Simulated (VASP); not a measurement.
# Lattice of SrIr2 across functionals and dispersion corrections

Wanted: equilibrium cells of SrIr2 at many levels, with their cost. The levels: LDA, PBEsol, r2SCAN, r2SCAN + rVV10, rev-vdW-DF2, BLYP + D3(BJ) and AM05. The start is a computed cell from the Materials Project.

Main program and level: VASP 6.6.1; LDA; plane waves and PAW (Sr_sv, Ir), in the first sound run; inputs show where later runs differ.

### 1. The structure

Before any relaxation, the start is as follows. It takes space group Fd-3m (No. 227, cubic). Conventional cell: a = 7.711 Å, b = 7.711 Å, c = 7.711 Å, α = 90.00°, β = 90.00°, γ = 90.00°. Nearest to Sr lie 12 Ir at 3.20 Å and 4 Sr at 3.34 Å. Ir has 6 Ir at 2.73 Å and 6 Sr at 3.20 Å nearest. Farther neighbours are not listed.

### 2. Relaxation with LDA

The start need not lie at this functional's minimum. ISIF = 3 frees volume, shape and positions, and EDIFFG sets the threshold on forces and stress at which the search stops. LDA, the lowest rung, knows the local density alone.

INCAR

```
SYSTEM = SrIr2
PREC = Accurate
ENCUT = 520
EDIFF = 1E-06
NELM = 100
ISMEAR = -1
SIGMA = 0.05
LREAL = .FALSE.
ALGO = Normal
GGA = CA
NBANDS = 34
LASPH = .TRUE.
LORBIT = 11
LWAVE = .FALSE.
LCHARG = .FALSE.
KPAR = 4
IBRION = 2
NSW = 60
ISIF = 3
EDIFFG = -0.01
```

POSCAR

```
SrIr2
1.0
    0.0000000000      3.8555160189      3.8555160189
    3.8555160189      0.0000000000      3.8555160189
    3.8555160189      3.8555160189      0.0000000000
Sr Ir
2 4
Direct
    0.2500000000      0.2500000000      0.2500000000
    0.0000000000      0.0000000000      0.0000000000
    0.6250000000      0.1250000000      0.6250000000
    0.6250000000      0.6250000000      0.1250000000
    0.1250000000      0.6250000000      0.6250000000
    0.6250000000      0.6250000000      0.6250000000
```

KPOINTS

```
Automatic mesh
0
Gamma
5 5 5
0 0 0
```

Potentials, in the order of the species: Sr_sv and Ir (PBE family, release 64).

On the command line:

```console
> mpirun -np 4 vasp_std
```

Planned after this: relaxation with PBEsol; relaxation with r2SCAN; relaxation with r2SCAN + rVV10; relaxation with rev-vdW-DF2; relaxation with BLYP + D3(BJ); relaxation with AM05; the cells as a table.

What does the calculation give for the volume, LDA; and volume, r2SCAN?

For SrIr2 the levels give volumes between 18.35 Å³/atom (LDA) and 19.10 Å³/atom (r2SCAN), a spread of 4.1 %, while the cost of the finished runs spans a factor of 8.4. The costs hold the number of ionic steps as well as the price of the functional. Adding rVV10 to r2SCAN changes the volume by -0.8 % (a by -0.3 %).

* volume, LDA: 18.35 Å³/atom
* volume, PBEsol: 18.66 Å³/atom
* volume, r2SCAN: 19.10 Å³/atom
* volume, r2SCAN + rVV10: 18.95 Å³/atom
* volume, rev-vdW-DF2: 19.07 Å³/atom
* volume, BLYP + D3(BJ): 19.06 Å³/atom
* volume, AM05: 18.59 Å³/atom

Pairwise corrections of the D and TS kind ignore the screening in a metal, so they may overbind here. Within 0.02 Å all end in space group Fd-3m; the runs can't lower the symmetry of the start. The k-sampling is coarse for a metal, so the Fermi level, pressures and the shape of the cell carry errors. Spin-orbit coupling is left out. Each is a single relaxation on the plane waves of the start cell, so larger changes of volume carry a basis-set error that was not tested here. Zero-point and thermal expansion are not included.

Wall times in the study that this comes from, which may hold more runs than are used here (VASP, cell relaxation, SrIr2, 6 atoms, k-mesh 5×5×5, cutoff 520 eV), all on 4 MPI ranks of Intel Xeon Platinum 8488C (Sapphire Rapids), shared host:

| level | wall time |
| --- | --- |
| LDA | 93 s |
| PBEsol | 2.2 min |
| r2SCAN | 1.9 min |
| r2SCAN+rVV10 | 13 min |
| rev-vdW-DF2 | 9 min |
| BLYP+D3(BJ) | 3.1 min |
| AM05 | 2.6 min |

[Lines on the potential files, build, host, timing and source positions are cut from VASP's logs without a mark.]

[Logs are printed without paths, hosts, clocks, repeated set-up lines and the standing remarks that a program may print on its own settings, such as how far it seeks lower states.]

[Hosts, paths, dates, database ids (printed as entryN), source tags and the programs' standing remarks are cut or masked in the printed files.]

[A measured line is paired with the nearest computed mode of its activity, which favours agreement.]

[In band tables of VASP the shares of atoms and orbitals are scaled to a sum of 1 inside the atoms' spheres.]
